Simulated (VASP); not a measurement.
# PIr2 (Fm-3m) in VASP: notebook, part 2 of 2

VASP 6.6.1.

## 5. Single point, r2SCAN (14.66 Å³/atom)

This run uses another cell than the first one, of 14.66 Å³/atom.

POSCAR reads:

```
PIr2
1.0
    0.0000000000      2.8013123953      2.8013123953
    2.8013123953      0.0000000000      2.8013123953
    2.8013123953      2.8013123953      0.0000000000
P Ir
1 2
Direct
    0.0000000000      0.0000000000      0.0000000000
    0.2500000000      0.2500000000      0.2500000000
    0.7500000000      0.7500000000      0.7500000000
```

INCAR.step1 reads:

```
  PREC = Accurate
  ENCUT = 520
  ISMEAR = 0
  SIGMA = 0.1
  LREAL = False
  LASPH = True
  NELM = 100
  NBANDS = 18
  GGA = PE
  ALGO = Normal
  EDIFF = 1E-4
  LWAVE = True
  LCHARG = False
```

INCAR.step2 reads:

```
  PREC = Accurate
  ENCUT = 520
  EDIFF = 1E-6
  ISMEAR = 0
  SIGMA = 0.1
  LREAL = False
  LASPH = True
  NELM = 100
  ALGO = Normal
  ISIF = 2
  LWAVE = False
  LCHARG = False
  METAGGA = R2SCAN
  LMIXTAU = True
  NBANDS = 18
  ISTART = 1
```

KPOINTS reads:

```
regular mesh
0
Gamma
  14 14 14
```

Potentials or basis: VASP PAW PBE potentials, release 64 (P, Ir).

The run is started by

```bash
$ cat potpaw_PBE.64/P/POTCAR potpaw_PBE.64/Ir/POTCAR > POTCAR
$ cp INCAR.step1 INCAR
$ mpirun -np 1 vasp_std > vasp.out
$ cp INCAR.step2 INCAR
$ mpirun -np 1 vasp_std > vasp.out
```

OUTCAR:

```text
PREC = Accurate
   ENCUT = 520
   EDIFF = 1E-6
   ISMEAR = 0
   LREAL = False
   LASPH = True
   NELM = 100
   ISIF = 2
   METAGGA = R2SCAN
   ISTART = 1

 ion  position               nearest neighbor table
   1  0.000  0.000  0.000-   3 2.43   3 2.43   3 2.43   2 2.43   3 2.43   2 2.43   2 2.43   2 2.43

   2  0.250  0.250  0.250-   1 2.43   1 2.43   1 2.43   1 2.43   3 2.80   3 2.80   3 2.80   3 2.80
                             3 2.80   3 2.80
   3  0.750  0.750  0.750-   1 2.43   1 2.43   1 2.43   1 2.43   2 2.80   2 2.80   2 2.80   2 2.80
                             2 2.80   2 2.80

  LATTYP: Found a face centered cubic cell.
 ALAT       =     5.6026247906

  Lattice vectors:

 A1 = (   0.0000000000,   2.8013123953,   2.8013123953)
 A2 = (   2.8013123953,   0.0000000000,   2.8013123953)
 A3 = (   2.8013123953,   2.8013123953,   0.0000000000)

Analysis of symmetry for initial positions (statically):
=====================================================================
 Subroutine PRICEL returns:
 Original cell was already a primitive cell.

 Routine SETGRP: Setting up the symmetry group for a
 face centered cubic supercell.

 Subroutine GETGRP returns: Found 48 space group operations
 (whereof 48 operations were pure point group operations)
 out of a pool of 48 trial point group operations.

The static configuration has the point symmetry O_h .

Analysis of symmetry for dynamics (positions and initial velocities):
=====================================================================
 Subroutine PRICEL returns:
 Original cell was already a primitive cell.

 Routine SETGRP: Setting up the symmetry group for a
 face centered cubic supercell.

 Subroutine GETGRP returns: Found 48 space group operations
 (whereof 48 operations were pure point group operations)
 out of a pool of 48 trial point group operations.

[... 114 lines left out ...]
   NUPDOWN=      -1.0000    fix difference up-down
   EMIN   =  10.00;   EMAX   =-10.00  energy-range for DOS
   EFERMI =   0.00;   METHOD = LEGACY
   ISMEAR =     0;   SIGMA  =   0.10  broadening in eV -4-tet -1-fermi 0-gaus
   EFERMI_NEDOS =   21; number of points for ismear=-14 and -15
   IALGO  =     38    algorithm
   IMIX   =      4    mixing-type and parameters
     AMIX     =   0.40;   BMIX     =  1.00
     AMIX_MAG =   1.60;   BMIX_MAG =  1.00
  volume/ion in A,a.u.               =      14.66        98.90
  Fermi-wavevector in a.u.,A,eV,Ry     =   1.319105  2.492746 23.674640  1.740037
  Thomas-Fermi vector in A             =   2.449027
   LORBIT       =      0    0 simple, 1 ext, 2 COOP (PROOUT), +10 PAW based schemes
   METAGGA = R2SCAN    functional components
   LHFCALC =     F    Hartree Fock is set to
   AEXX    =    0.0000 exact exchange contribution
   IVDW    =     0    specifies the selected vdW correction
   LEPSILON=     F    determine dielectric tensor
   LRPA    =     F    only Hartree local field effects (RPA)
 non-spin polarized calculation
 Gauss-broadening in eV      SIGMA  =   0.10
  energy-cutoff  :      520.00
  volume of cell :       43.97
 maximum number of plane-waves:      1243
 NGX is ok and might be reduce to    30
   NGX = 15   NGY = 15   NGZ = 15

 number of electron      22.9999998 magnetization

 Free energy of the ion-electron system (eV)
  ---------------------------------------------------
  ext. energy  EPLUGINS =         0.00000000
  ---------------------------------------------------
  free energy    TOTEN  =      -115.10821667 eV

  energy without entropy =     -115.10487964  energy(sigma->0) =     -115.10654816

 E-fermi :   9.2687     XC(G=0): -13.8042

 val. band max:        9.2375484952   @ k =   0.3571   0.1429   0.0000
 cond. band min:       9.2720306656   @ k =   0.5000   0.3571   0.1429
 fundamental gap:      0.0344821705
 Fermi energy:         9.2686942120

 k-point     1 :       0.0000    0.0000    0.0000
  band No.  band energies     occupation
      1      -5.5848      2.00000
      2       1.5929      2.00000
      3       1.5929      2.00000
      4       1.5929      2.00000
      5       3.4207      2.00000
      6       3.4207      2.00000
[... 481 lines left out ...]
      5       3.9409      2.00000
      6       4.3604      2.00000
[... 10 lines left out ...]
     17      16.8918      0.00000
     18      16.9266      0.00000

 [... further k-points ...]
[... 5 lines left out ...]
  --------------------------------------------------------------------------------------
  -------------------------------------------------------------------------------------
  Total       -1.9008204     -1.9008204     -1.9008204      0.0000000     -0.0000000     -0.0000000
  in kB      -69.2686998    -69.2686998    -69.2686998      0.0000000     -0.0000000     -0.0000000
  external PRESSURE =     -69.2686998 kB  Pullay stress =       0.0000000 kB

 VOLUME and BASIS-vectors are now :
 -----------------------------------------------------------------------------
  energy-cutoff  :      520.00
  volume of cell :       43.97
      direct lattice vectors                 reciprocal lattice vectors
     0.000000000  2.801312395  2.801312395    -0.178487769  0.178487769  0.178487769
     2.801312395  0.000000000  2.801312395     0.178487769 -0.178487769  0.178487769
     2.801312395  2.801312395  0.000000000     0.178487769  0.178487769 -0.178487769

 POSITION                                       TOTAL-FORCE (eV/Angst)
 -----------------------------------------------------------------------------------
      0.00000      0.00000      0.00000        -0.000000      0.000000      0.000000
      1.40066      1.40066      1.40066         0.000000      0.000000     -0.000000
      4.20197      4.20197      4.20197        -0.000000     -0.000000      0.000000
 -----------------------------------------------------------------------------------
    total drift:                               -0.000000      0.000000      0.000000

  FREE ENERGIE OF THE ION-ELECTRON SYSTEM (eV)
  ---------------------------------------------------
  free  energy   TOTEN  =      -115.1082166735 eV

  energy  without entropy=     -115.1048796425  energy(sigma->0) =     -115.10654816
```

OUTCAR.step1:

```text
PREC = Accurate
   ENCUT = 520
   ISMEAR = 0
   LREAL = False
   LASPH = True
[... 732 lines left out ...]
      0.00000      0.00000      0.00000         0.000000     -0.000000      0.000000
      1.40066      1.40066      1.40066         0.000000      0.000000      0.000000
      4.20197      4.20197      4.20197        -0.000000     -0.000000     -0.000000
 -----------------------------------------------------------------------------------
    total drift:                               -0.000000      0.000000      0.000000

  FREE ENERGIE OF THE ION-ELECTRON SYSTEM (eV)
  ---------------------------------------------------
  free  energy   TOTEN  =       -24.2936198351 eV

  energy  without entropy=      -24.2901141777  energy(sigma->0) =      -24.29186701
```

It took 3.4 min on 1 thread of AMD EPYC 9R45 (Zen 5), shared host; peak memory 0.2 GiB.

Results:

| Item | Value |
| --- | --- |
| Free energy | -115.1082 eV |
| Pressure | -6.9 GPa |
| Band gap on the k mesh | zero (an odd number of electrons rules out a gap without spin polarisation) |

Caveat: the cell stands under tension; the PAW data sets were made with another functional, which shifts forces and pressure a little; spin-orbit coupling is left out, which moves the levels of the heavy elements.

## 6. Single point, r2SCAN (15.08 Å³/atom)

This run uses another cell than the first one, of 15.08 Å³/atom.

POSCAR reads:

```
PIr2
1.0
    0.0000000000      2.8282497439      2.8282497439
    2.8282497439      0.0000000000      2.8282497439
    2.8282497439      2.8282497439      0.0000000000
P Ir
1 2
Direct
    0.0000000000      0.0000000000      0.0000000000
    0.2500000000      0.2500000000      0.2500000000
    0.7500000000      0.7500000000      0.7500000000
```

INCAR.step1 reads:

```
SYSTEM = PIr2
PREC = Accurate
ENCUT = 520
ISMEAR = 0
SIGMA = 0.1
LREAL = .False.
LASPH = .True.
NELM = 60
NBANDS = 18
GGA = PE
ALGO = Normal
EDIFF = 1E-4
LWAVE = .True.
LCHARG = .False.
```

INCAR.step2 reads:

```
SYSTEM = PIr2
PREC = Accurate
ENCUT = 520
EDIFF = 1E-6
ISMEAR = 0
SIGMA = 0.1
LREAL = .False.
LASPH = .True.
NELM = 60
ALGO = Normal
ISIF = 2
LWAVE = .False.
LCHARG = .False.
METAGGA = R2SCAN
LMIXTAU = .True.
NBANDS = 18
ISTART = 1
```

KPOINTS reads:

```
Automatic mesh
0
Gamma
  14 14 14
  0 0 0
```

Potentials or basis: VASP PAW PBE potentials, release 64 (P, Ir).

The run is started by

```bash
$ cat potpaw_PBE.64/P/POTCAR potpaw_PBE.64/Ir/POTCAR > POTCAR
$ cp INCAR.step1 INCAR
$ mpirun -np 1 vasp_std > vasp.out
$ cp INCAR.step2 INCAR
$ mpirun -np 1 vasp_std > vasp.out
```

OUTCAR:

```text
SYSTEM = PIr2
   PREC = Accurate
   ENCUT = 520
   EDIFF = 1E-6
   ISMEAR = 0
   LREAL = .False.
   LASPH = .True.
   NELM = 60
   ISIF = 2
   METAGGA = R2SCAN
   ISTART = 1

 ion  position               nearest neighbor table
   1  0.000  0.000  0.000-   3 2.45   3 2.45   3 2.45   2 2.45   3 2.45   2 2.45   2 2.45   2 2.45

   2  0.250  0.250  0.250-   1 2.45   1 2.45   1 2.45   1 2.45   3 2.83   3 2.83   3 2.83   3 2.83
                             3 2.83   3 2.83
   3  0.750  0.750  0.750-   1 2.45   1 2.45   1 2.45   1 2.45   2 2.83   2 2.83   2 2.83   2 2.83
                             2 2.83   2 2.83

  LATTYP: Found a face centered cubic cell.
 ALAT       =     5.6564994878

  Lattice vectors:

 A1 = (   0.0000000000,   2.8282497439,   2.8282497439)
 A2 = (   2.8282497439,   0.0000000000,   2.8282497439)
 A3 = (   2.8282497439,   2.8282497439,   0.0000000000)

Analysis of symmetry for initial positions (statically):
=====================================================================
 Subroutine PRICEL returns:
 Original cell was already a primitive cell.

 Routine SETGRP: Setting up the symmetry group for a
 face centered cubic supercell.

 Subroutine GETGRP returns: Found 48 space group operations
 (whereof 48 operations were pure point group operations)
 out of a pool of 48 trial point group operations.

The static configuration has the point symmetry O_h .

Analysis of symmetry for dynamics (positions and initial velocities):
=====================================================================
 Subroutine PRICEL returns:
 Original cell was already a primitive cell.

 Routine SETGRP: Setting up the symmetry group for a
 face centered cubic supercell.

 Subroutine GETGRP returns: Found 48 space group operations
 (whereof 48 operations were pure point group operations)
 out of a pool of 48 trial point group operations.

The dynamic configuration has the point symmetry O_h .

 Subroutine INISYM returns: Found 48 space group operations
 (whereof 48 operations are pure point group operations),
 and found     1 'primitive' translations

----------------------------------------------------------------------------------------

                                     Primitive cell

  volume of cell :      45.2463

  direct lattice vectors                    reciprocal lattice vectors
     0.000000000  2.828249744  2.828249744    -0.176787782  0.176787782  0.176787782
     2.828249744  0.000000000  2.828249744     0.176787782 -0.176787782  0.176787782
     2.828249744  2.828249744  0.000000000     0.176787782  0.176787782 -0.176787782

  length of vectors
     3.999749146  3.999749146  3.999749146     0.306205421  0.306205421  0.306205421

  position of ions in fractional coordinates (direct lattice)
     0.000000000  0.000000000  0.000000000
     0.250000000  0.250000000  0.250000000
     0.750000000  0.750000000  0.750000000

  ion indices of the primitive-cell ions
   primitive index   ion index
                 1           1
                 2           2
                 3           3

----------------------------------------------------------------------------------------

 KPOINTS: Automatic mesh

Automatic generation of k-mesh.
 Grid dimensions read from file:
 generate k-points for:   14   14   14

 Generating k-lattice:

  Cartesian coordinates                     Fractional coordinates (reciprocal lattice)
    -0.012627699  0.012627699  0.012627699     0.071428571  0.000000000  0.000000000
     0.012627699 -0.012627699  0.012627699     0.000000000  0.071428571  0.000000000
     0.012627699  0.012627699 -0.012627699     0.000000000  0.000000000  0.071428571

  Length of vectors
     0.021871816  0.021871816  0.021871816

  Shift w.r.t. Gamma in fractional coordinates (k-lattice)
     0.000000000  0.000000000  0.000000000

 Subroutine IBZKPT returns following result:
 ===========================================

 Found    104 irreducible k-points:

 Following reciprocal coordinates:
            Coordinates               Weight
  0.000000  0.000000  0.000000      1.000000
  0.071429  0.000000  0.000000      8.000000
  0.142857  0.000000  0.000000      8.000000
  0.214286  0.000000  0.000000      8.000000
  0.285714  0.000000  0.000000      8.000000
  0.357143  0.000000  0.000000      8.000000
[... 16 lines left out ...]
  0.214286  0.142857  0.000000     24.000000
  0.285714  0.142857  0.000000     24.000000
 [... further k-points ...]
   k-points           NKPTS =    104   k-points in BZ     NKDIM =    104   number of bands    NBANDS=     18
   number of dos      NEDOS =    301   number of ions     NIONS =      3
   total plane-waves  NPLWV =  27000
   dimension x,y,z NGX =    30 NGY =   30 NGZ =   30
   dimension x,y,z NGXF=    60 NGYF=   60 NGZF=   60
   ions per type =               1   2
   NGX,Y,Z   is equivalent  to a cutoff of  12.47, 12.47, 12.47 a.u.
   NGXF,Y,Z  is equivalent  to a cutoff of  24.94, 24.94, 24.94 a.u.
 SYSTEM =  PIr2
   PREC   = accura    normal or accurate (medium, high low for compatibility)
   ISTART =      1    job   : 0-new  1-cont  2-samecut
   ICHARG =      0    charge: 1-file 2-atom 10-const
   ISPIN  =      1    spin polarized calculation?
   LNONCOLLINEAR =      F non collinear calculations
   LSORBIT =      F    spin-orbit coupling
   LASPH  =      T    aspherical Exc in radial PAW
   ENCUT  =  520.0 eV  38.22 Ry    6.18 a.u.   7.44  7.44  7.44*2*pi/ulx,y,z
   NELM   =     60;   NELMIN=  2; NELMDL=  0     # of ELM steps
   EDIFF  = 0.1E-05   stopping-criterion for ELM
   LREAL  =      F    real-space projection
   EDIFFG = 0.1E-04   stopping-criterion for IOM
   NSW    =      0    number of steps for IOM
   IBRION =     -1    ionic relax: 0-MD 1-quasi-New 2-CG
   NFREE  =      0    steps in history (QN), initial steepest desc. (CG)
   ISIF   =      2    stress and relaxation
   ISYM   =      2    0-nonsym 1-usesym 2-fastsym
   POTIM  = 0.5000    time-step for ionic-motion
   TEBEG  =    0.0;   TEEND  =   0.0 temperature during run
   PSTRESS=    0.0 pullay stress
   NELECT =      23.0000    total number of electrons
   NUPDOWN=      -1.0000    fix difference up-down
   EMIN   =  10.00;   EMAX   =-10.00  energy-range for DOS
   EFERMI =   0.00;   METHOD = LEGACY
   ISMEAR =     0;   SIGMA  =   0.10  broadening in eV -4-tet -1-fermi 0-gaus
   EFERMI_NEDOS =   21; number of points for ismear=-14 and -15
   IALGO  =     38    algorithm
   IMIX   =      4    mixing-type and parameters
     AMIX     =   0.40;   BMIX     =  1.00
     AMIX_MAG =   1.60;   BMIX_MAG =  1.00
  volume/ion in A,a.u.               =      15.08       101.78
  Fermi-wavevector in a.u.,A,eV,Ry     =   1.306541  2.469004 23.225815  1.707049
  Thomas-Fermi vector in A             =   2.437336
   LORBIT       =      0    0 simple, 1 ext, 2 COOP (PROOUT), +10 PAW based schemes
   METAGGA = R2SCAN    functional components
   LHFCALC =     F    Hartree Fock is set to
   AEXX    =    0.0000 exact exchange contribution
   IVDW    =     0    specifies the selected vdW correction
   LEPSILON=     F    determine dielectric tensor
   LRPA    =     F    only Hartree local field effects (RPA)
 non-spin polarized calculation
 Gauss-broadening in eV      SIGMA  =   0.10
  energy-cutoff  :      520.00
  volume of cell :       45.25
 maximum number of plane-waves:      1243
 NGX is ok and might be reduce to    30
   NGX = 15   NGY = 15   NGZ = 15

 number of electron      23.0000001 magnetization

 Free energy of the ion-electron system (eV)
  ---------------------------------------------------
  ext. energy  EPLUGINS =         0.00000000
  ---------------------------------------------------
  free energy    TOTEN  =      -115.02396510 eV

  energy without entropy =     -115.02039468  energy(sigma->0) =     -115.02217989

 E-fermi :   8.8405     XC(G=0): -13.6274

 val. band max:        8.8135972421   @ k =   0.3571   0.1429   0.0000
 cond. band min:       8.8472276295   @ k =   0.5000   0.3571   0.1429
 fundamental gap:      0.0336303875
 Fermi energy:         8.8405465505

 k-point     1 :       0.0000    0.0000    0.0000
  band No.  band energies     occupation
      1      -5.7530      2.00000
      2       1.4296      2.00000
      3       1.4296      2.00000
      4       1.4296      2.00000
      5       3.2376      2.00000
      6       3.2376      2.00000
[... 10 lines left out ...]
     17      13.8983      0.00000
     18      13.8983      0.00000
[... 463 lines left out ...]
 k-point    24 :       0.2857    0.1429    0.0000
  band No.  band energies     occupation
      1      -4.9664      2.00000
      2       0.8695      2.00000
      3       2.1271      2.00000
      4       2.2114      2.00000
      5       3.7360      2.00000
      6       4.1414      2.00000
[... 10 lines left out ...]
     17      16.3148      0.00000
     18      16.3618      0.00000

 [... further k-points ...]
[... 5 lines left out ...]
  --------------------------------------------------------------------------------------
  -------------------------------------------------------------------------------------
  Total       -3.9603464     -3.9603464     -3.9603464      0.0000000      0.0000000     -0.0000000
  in kB     -140.2363144   -140.2363144   -140.2363144      0.0000000      0.0000000     -0.0000000
  external PRESSURE =    -140.2363144 kB  Pullay stress =       0.0000000 kB

 VOLUME and BASIS-vectors are now :
 -----------------------------------------------------------------------------
  energy-cutoff  :      520.00
  volume of cell :       45.25
      direct lattice vectors                 reciprocal lattice vectors
     0.000000000  2.828249744  2.828249744    -0.176787782  0.176787782  0.176787782
     2.828249744  0.000000000  2.828249744     0.176787782 -0.176787782  0.176787782
     2.828249744  2.828249744  0.000000000     0.176787782  0.176787782 -0.176787782

 POSITION                                       TOTAL-FORCE (eV/Angst)
 -----------------------------------------------------------------------------------
      0.00000      0.00000      0.00000        -0.000000      0.000000     -0.000000
      1.41412      1.41412      1.41412        -0.000000     -0.000000     -0.000000
      4.24237      4.24237      4.24237         0.000000      0.000000      0.000000
 -----------------------------------------------------------------------------------
    total drift:                               -0.000000      0.000000      0.000000

  FREE ENERGIE OF THE ION-ELECTRON SYSTEM (eV)
  ---------------------------------------------------
  free  energy   TOTEN  =      -115.0239651048 eV

  energy  without entropy=     -115.0203946771  energy(sigma->0) =     -115.02217989
```

Run time: 3.9 min. Hardware: 1 thread of AMD EPYC 9R45 (Zen 5), shared host; peak memory 0.19 GiB.

Results:

```yaml
Free_energy: -115.0240 eV
Pressure: -14.0 GPa
Band_gap_on_the_k_mesh: zero (an odd number of electrons rules out a gap without spin polarisation)
```

Caveat: the cell stands under tension; the PAW data sets were made with another functional, which shifts forces and pressure a little; spin-orbit coupling is left out, which moves the levels of the heavy elements.

## 7. Overview

```csv
cell,gap on the mesh (eV),pressure (GPa)
"a = 3.914 Å, angles 60.0°, 3 atoms",none,3.7
"a = 3.923 Å, angles 60.0°, 3 atoms",none,1.6
"a = 3.962 Å, angles 60.0°, 3 atoms",none,-6.9
"a = 4.000 Å, angles 60.0°, 3 atoms",none,-14.0
```

Alike in all rows: task single point; level r2SCAN; potentials or basis VASP PAW PBE potentials, release 64 (P, Ir); no spin polarisation; k mesh 14 × 14 × 14; cutoff (eV) 520; smearing gaussian 0.1 eV.

Caveats: the PAW data sets were made with another functional, which shifts forces and pressure a little; spin-orbit coupling is left out, which moves the levels of the heavy elements; the cell stands under tension (at least some runs); the cell stands under pressure (at least some runs).

Total energies depend on the potentials used, so only differences within one code and one set of settings carry meaning.

The gap in the log of VASP goes by the Fermi energy; the results here count the filled bands.